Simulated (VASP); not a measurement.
BaMg3, 4 atoms in the cell. The structure is orthorhombic, space group Pmm2 (No. 25). Conventional cell: a = 3.676 Å, b = 5.260 Å, c = 6.795 Å, α = 90.00°, β = 90.00°, γ = 90.00°. Ba (site symmetry mm2) is surrounded by 10 Mg at 3.62 to 3.86 Å and 2 Ba at 3.68 Å. Mg (site symmetry mm2) has 6 Mg at 3.12 to 3.31 Å as nearest neighbours. Mg (site symmetry mm2) is surrounded by 4 Mg at 3.12 to 3.14 Å. Mg (site symmetry mm2) has 6 Mg at 3.14 to 3.31 Å as nearest neighbours. The cell comes from a database or a generator and needn't be the stable form of this composition.

```yaml
Program: VASP 6.6.1
Task: single point
Functional: PBE
Potentials_or_basis: VASP PAW PBE potentials, release 64 (Ba_sv, Mg)
Cutoff: 520 eV
k_mesh: 7 × 5 × 4
Occupations: fermi-dirac, width 0.05 eV
Spin: no spin polarisation
Further_INCAR_settings: ALGO = Normal; EDIFF = 1e-07; NBANDS = 16
```

Potentials or basis: VASP PAW PBE potentials, release 64 (Ba_sv, Mg).

Run with:

```console
$ cat potpaw_PBE.64/Ba_sv/POTCAR potpaw_PBE.64/Mg/POTCAR > POTCAR
$ mpirun -np 1 vasp_std > vasp.out
```

Hardware: 1 thread of Intel(R) Xeon(R) 6975P-C (Granite Rapids), with other jobs on the host.

**Question.** How long does it take, and how much memory?

**Answer.** Run time: 32 s on 1 thread of Intel(R) Xeon(R) 6975P-C (Granite Rapids) (shared host), peak memory 0.28 GiB. Counts: scf iterations 14, k points 36.
